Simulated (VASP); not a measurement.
# CaC2 in VASP: relaxation of the atoms with PBEsol

Aim: the relaxation of the atoms of CaC2 with PBEsol.

Program: VASP 6.6.1. These are calculated values, not measurements. Logs are shortened: lines on timing, memory, paths and dates and some standing lists are left out, and cuts for length are marked.

## (1) The cell of the first run

The cell holds a cluster in a box, 3 atoms: a = 14.818 Å, b = 14.818 Å, c = 14.185 Å, α = 104.59°, β = 104.59°, γ = 65.54°.

## (2) Relaxation of the atoms, PBEsol, collinear spin (strain hydro of -0.005)

INCAR

```
SYSTEM = CaC2
PREC = Accurate
ENCUT = 520
EDIFF = 1E-6
ISMEAR = 0
SIGMA = 0.01
LREAL = .False.
LASPH = .True.
NELM = 150
ALGO = Normal
ISIF = 2
LWAVE = .False.
LCHARG = .False.
ISPIN = 2
MAGMOM = 0 -1.79 1.79
LORBIT = 11
GGA = PS
IBRION = 2
NSW = 50
EDIFFG = -0.002
KPAR = 2
NCORE = 4
```

KPOINTS

```
regular mesh
0
Gamma
  2 2 2
  0 0 0
```

POSCAR

```
CaC2
1.0
   12.4591740048     -8.0203615130     -0.1169024486
   12.4591740048      8.0203615130     -0.1169024486
   -4.1232019448      0.0000000000     13.5727031204
Ca C
1 2
Direct
   -0.0000003947     -0.0000003947     -0.0000006358
    0.9349944315      0.9349944315      0.0807638472
    0.0650059632      0.0650059632      0.9192367886
```

Potentials or basis: VASP PAW PBE potentials, release 64 (Ca_sv, C).

Command:

```bash
cat potpaw_PBE.64/Ca_sv/POTCAR potpaw_PBE.64/C/POTCAR > POTCAR
mpirun -np 8 vasp_std > vasp.out
```

OUTCAR:

```text
SYSTEM = CaC2
   PREC = Accurate
   ENCUT = 520
   EDIFF = 1E-6
   ISMEAR = 0
   LREAL = .False.
   LASPH = .True.
   NELM = 150
   ISIF = 2
   ISPIN = 2
   LORBIT = 11
   GGA = PS
   IBRION = 2
   NSW = 50
   EDIFFG = -0.002

 ion  position               nearest neighbor table
   1  1.000  1.000  1.000-   2 2.25   3 2.25
   2  0.935  0.935  0.081-   1 2.25
   3  0.065  0.065  0.919-   1 2.25

  LATTYP: Found a base centered monoclinic cell.
 ALAT       =    24.9194448625
 B/A-ratio  =     0.6437030646
 C/A-ratio  =     0.5692410346
 COS(beta)  =    -0.2996344207

  Lattice vectors:

 A1 = (  12.4591740048,  -8.0203615130,  -0.1169024486)
 A2 = (  12.4591740048,   8.0203615130,  -0.1169024486)
 A3 = (  -4.1232019448,   0.0000000000,  13.5727031204)

Analysis of symmetry for initial positions (statically):
=====================================================================
 Subroutine PRICEL returns:
 Original cell was already a primitive cell.

 Routine SETGRP: Setting up the symmetry group for a
 base centered monoclinic supercell.

 Subroutine GETGRP returns: Found  4 space group operations
 (whereof  4 operations were pure point group operations)
 out of a pool of  4 trial point group operations.

The static configuration has the point symmetry C_2h.

Analysis of symmetry for dynamics (positions and initial velocities):
=====================================================================
 Subroutine PRICEL returns:
 Original cell was already a primitive cell.

 Routine SETGRP: Setting up the symmetry group for a
 base centered monoclinic supercell.

 Subroutine GETGRP returns: Found  4 space group operations
 (whereof  4 operations were pure point group operations)
 out of a pool of  4 trial point group operations.

The dynamic configuration has the point symmetry C_2h.

Analysis of structural, dynamic, and magnetic symmetry:
=====================================================================
 Subroutine PRICEL returns:
 Original cell was already a primitive cell.

 Routine SETGRP: Setting up the symmetry group for a
 base centered monoclinic supercell.

 Subroutine GETGRP returns: Found  4 space group operations
 (whereof  4 operations were pure point group operations)
 out of a pool of  4 trial point group operations.

The overall configuration has the point symmetry C_2h.

 Subroutine INISYM returns: Found  4 space group operations
 (whereof  4 operations are pure point group operations),
 and found     1 'primitive' translations

----------------------------------------------------------------------------------------

                                     Primitive cell

  volume of cell :    2704.8293

  direct lattice vectors                    reciprocal lattice vectors
    12.459174005 -8.020361513 -0.116902449     0.040245787 -0.062341330  0.012226121
    12.459174005  8.020361513 -0.116902449     0.040245787  0.062341330  0.012226121
    -4.123201945  0.000000000 13.572703120     0.000693278  0.000000000  0.073887900

  length of vectors
    14.817924344 14.817924344 14.185170576     0.075204008  0.075204008  0.073891152

  position of ions in fractional coordinates (direct lattice)
     0.999999605  0.999999605  0.999999364
     0.934994432  0.934994432  0.080763847
     0.065005963  0.065005963  0.919236789

  ion indices of the primitive-cell ions
   primitive index   ion index
                 1           1
                 2           2
                 3           3

----------------------------------------------------------------------------------------

 KPOINTS: regular mesh

Automatic generation of k-mesh.
 Grid dimensions read from file:
 generate k-points for:    2    2    2

 Generating k-lattice:

  Cartesian coordinates                     Fractional coordinates (reciprocal lattice)
     0.020122894 -0.031170665  0.006113060     0.500000000  0.000000000  0.000000000
     0.020122894  0.031170665  0.006113060     0.000000000  0.500000000  0.000000000
     0.000346639  0.000000000  0.036943950    -0.000000000 -0.000000000  0.500000000

  Length of vectors
     0.037602004  0.037602004  0.036945576

  Shift w.r.t. Gamma in fractional coordinates (k-lattice)
     0.000000000  0.000000000  0.000000000

 Subroutine IBZKPT returns following result:
 ===========================================

 Found      6 irreducible k-points:

 Following reciprocal coordinates:
            Coordinates               Weight
  0.000000  0.000000  0.000000      1.000000
  0.500000 -0.000000  0.000000      2.000000
  0.500000  0.500000  0.000000      1.000000
  0.000000  0.000000  0.500000      1.000000
  0.500000 -0.000000  0.500000      2.000000
  0.500000  0.500000  0.500000      1.000000
   k-points           NKPTS =      6   k-points in BZ     NKDIM =      6   number of bands    NBANDS=     13
   number of dos      NEDOS =    301   number of ions     NIONS =      3
   total plane-waves  NPLWV = ******
   dimension x,y,z NGX =   112 NGY =  112 NGZ =  108
   dimension x,y,z NGXF=   224 NGYF=  224 NGZF=  216
   ions per type =               1   2
   NGX,Y,Z   is equivalent  to a cutoff of  12.57, 12.57, 12.66 a.u.
   NGXF,Y,Z  is equivalent  to a cutoff of  25.13, 25.13, 25.31 a.u.
 SYSTEM =  CaC2
   PREC   = accura    normal or accurate (medium, high low for compatibility)
   ISTART =      0    job   : 0-new  1-cont  2-samecut
   ICHARG =      2    charge: 1-file 2-atom 10-const
   ISPIN  =      2    spin polarized calculation?
   LNONCOLLINEAR =      F non collinear calculations
   LSORBIT =      F    spin-orbit coupling
   LASPH  =      T    aspherical Exc in radial PAW
   ENCUT  =  520.0 eV  38.22 Ry    6.18 a.u.  27.55 27.55 26.38*2*pi/ulx,y,z
   NELM   =    150;   NELMIN=  2; NELMDL= -5     # of ELM steps
   EDIFF  = 0.1E-05   stopping-criterion for ELM
   LREAL  =      F    real-space projection
   EDIFFG = -.2E-02   stopping-criterion for IOM
   NSW    =     50    number of steps for IOM
   IBRION =      2    ionic relax: 0-MD 1-quasi-New 2-CG
   NFREE  =      1    steps in history (QN), initial steepest desc. (CG)
   ISIF   =      2    stress and relaxation
   ISYM   =      2    0-nonsym 1-usesym 2-fastsym
   POTIM  = 0.5000    time-step for ionic-motion
   TEBEG  =    0.0;   TEEND  =   0.0 temperature during run
   PSTRESS=    0.0 pullay stress
   NELECT =      18.0000    total number of electrons
   NUPDOWN=      -1.0000    fix difference up-down
   EMIN   =  10.00;   EMAX   =-10.00  energy-range for DOS
   EFERMI =   0.00;   METHOD = LEGACY
   ISMEAR =     0;   SIGMA  =   0.01  broadening in eV -4-tet -1-fermi 0-gaus
   EFERMI_NEDOS =   21; number of points for ismear=-14 and -15
   IALGO  =     38    algorithm
   IMIX   =      4    mixing-type and parameters
     AMIX     =   0.40;   BMIX     =  1.00
     AMIX_MAG =   1.60;   BMIX_MAG =  1.00
  volume/ion in A,a.u.               =     901.61      6084.36
  Fermi-wavevector in a.u.,A,eV,Ry     =   0.307930  0.581904  1.290119  0.094821
  Thomas-Fermi vector in A             =   1.183260
   LORBIT       =     11    0 simple, 1 ext, 2 COOP (PROOUT), +10 PAW based schemes
   GGA     = PS    functional components
   LHFCALC =     F    Hartree Fock is set to
   AEXX    =    0.0000 exact exchange contribution
   IVDW    =     0    specifies the selected vdW correction
   LEPSILON=     F    determine dielectric tensor
   LRPA    =     F    only Hartree local field effects (RPA)
 conjugate gradient relaxation of ions
 spin polarized calculation
 Gauss-broadening in eV      SIGMA  =   0.01
  energy-cutoff  :      520.00
  volume of cell :     2704.83
 maximum number of plane-waves:     72862
 NGX is ok and might be reduce to   112
   NGX = 55   NGY = 55   NGZ = 53

--------------------------------------- Ionic step        1  -------------------------------------------

 number of electron      17.9999997 magnetization      -0.0000000

 Free energy of the ion-electron system (eV)
  ---------------------------------------------------
  ext. energy  EPLUGINS =         0.00000000
  ---------------------------------------------------
  free energy    TOTEN  =        -8.90804143 eV

  energy without entropy =       -8.90804143  energy(sigma->0) =       -8.90804143

------------------------ aborting loop because EDIFF is reached ----------------------------------------

  FORCE on cell =-STRESS in cart. coord.  units (eV):
  Direction    XX          YY          ZZ          XY          YZ          ZX
  --------------------------------------------------------------------------------------
  -------------------------------------------------------------------------------------
  Total        0.3923964     -0.0201928      0.1113471      0.0000000      0.0000000     -0.2359529
  in kB        0.2324319     -0.0119610      0.0659553      0.0000000      0.0000000     -0.1397642
  external PRESSURE =       0.0954754 kB  Pullay stress =       0.0000000 kB
[... 59 lines left out ...]
  energy  without entropy=       -8.9092585136  energy(sigma->0) =       -8.90925851

--------------------------------------- Ionic step        3  -------------------------------------------

 number of electron      17.9999997 magnetization      -0.0000000

 Free energy of the ion-electron system (eV)
  ---------------------------------------------------
  ext. energy  EPLUGINS =         0.00000000
  ---------------------------------------------------
  free energy    TOTEN  =        -8.90998604 eV

  energy without entropy =       -8.90998604  energy(sigma->0) =       -8.90998604

 E-fermi :  -4.8980     XC(G=0):  -0.4963

 val. band max:       -4.9908591182   @ k =   0.5000  -0.0000   0.5000
 cond. band min:      -2.4909705743   @ k =   0.5000   0.5000   0.0000
 fundamental gap:      2.4998885438
 Fermi energy:        -4.8980322128

 spin component 1

 k-point     1 :       0.0000    0.0000    0.0000
  band No.  band energies     occupation
      1     -45.3133      1.00000
      2     -26.5542      1.00000
      3     -26.5541      1.00000
      4     -26.2956      1.00000
      5     -13.0563      1.00000
      6      -9.9623      1.00000
      7      -5.1213      1.00000
      8      -4.9913      1.00000
      9      -4.9909      1.00000
     10      -2.4908      0.00000
     11      -2.4901      0.00000
     12      -2.1401      0.00000
     13      -2.0665      0.00000
[... 65 lines left out ...]
 k-point     6 :       0.5000    0.5000    0.5000
  band No.  band energies     occupation
      1     -45.3133      1.00000
      2     -26.5542      1.00000
      3     -26.5541      1.00000
      4     -26.2956      1.00000
      5     -13.0563      1.00000
      6      -9.9623      1.00000
      7      -5.1213      1.00000
      8      -4.9913      1.00000
      9      -4.9909      1.00000
     10      -2.4909      0.00000
     11      -2.4903      0.00000
     12      -2.1405      0.00000
     13      -2.0653      0.00000
 Fermi energy:        -4.8980322128

 spin component 2

 k-point     1 :       0.0000    0.0000    0.0000
  band No.  band energies     occupation
      1     -45.3133      1.00000
      2     -26.5542      1.00000
      3     -26.5541      1.00000
      4     -26.2957      1.00000
      5     -13.0563      1.00000
      6      -9.9622      1.00000
      7      -5.1214      1.00000
      8      -4.9913      1.00000
      9      -4.9909      1.00000
     10      -2.4908      0.00000
     11      -2.4900      0.00000
     12      -2.1401      0.00000
     13      -2.0665      0.00000
[... 108 lines left out ...]
  FREE ENERGIE OF THE ION-ELECTRON SYSTEM (eV)
  ---------------------------------------------------
  free  energy   TOTEN  =        -8.9099860353 eV

  energy  without entropy=       -8.9099860353  energy(sigma->0) =       -8.90998604

 reached required accuracy - stopping structural energy minimisation

 total charge

# of ion       s       p       d       tot
------------------------------------------
    1        2.040   5.838   0.350   8.228
    2        0.971   1.142   0.000   2.113
    3        0.971   1.142   0.000   2.113
--------------------------------------------------
tot          3.982   8.121   0.350  12.453

 magnetization (x)

# of ion       s       p       d       tot
------------------------------------------
    1        0.000   0.000   0.000   0.000
    2       -0.045  -1.106   0.000  -1.151
    3        0.045   1.106   0.000   1.151
--------------------------------------------------
tot          0.000   0.000   0.000   0.000
```

Wall time 5.6 min (8 MPI ranks of Intel Xeon 6975P-C (Granite Rapids), shared host); peak memory 1.1 GiB.

Results:

```
Free energy                                           : -8.9100 eV
Energy gained by relaxing                             : 0.6 meV/atom
Ionic steps                                           : 3
Gap between the frontier levels                       : 2.50 eV
Net moment                                            : 0.00 μB per cell
Site moments                                          : Ca +0.00; C -1.15, +1.15 μB
Valence electrons inside the program's atomic spheres : Ca 8.23; C 2.11
```

The path:
| step | energy change (eV) | largest force (eV/Å) | pressure (GPa) |
| --- | --- | --- | --- |
| 1 | 0.0000 | 0.1253 | 0.01 |
| 2 | -0.0012 | 0.0763 | 0.01 |
| 3 | -0.0019 | 0.0016 | 0.00 |

Final structure:
```
CELL_PARAMETERS angstrom
12.45917 -8.02036 -0.11690
12.45917 8.02036 -0.11690
-4.12320 0.00000 13.57270
ATOMIC_POSITIONS crystal
Ca 0.00000 0.00000 0.00000
C 0.93455 0.93455 0.08132
C 0.06545 0.06545 0.91868
```

Caveat: the cell differs from its parent crystal (strain hydro of -0.005); the PAW data sets were made with another functional, which shifts forces and pressure a little.
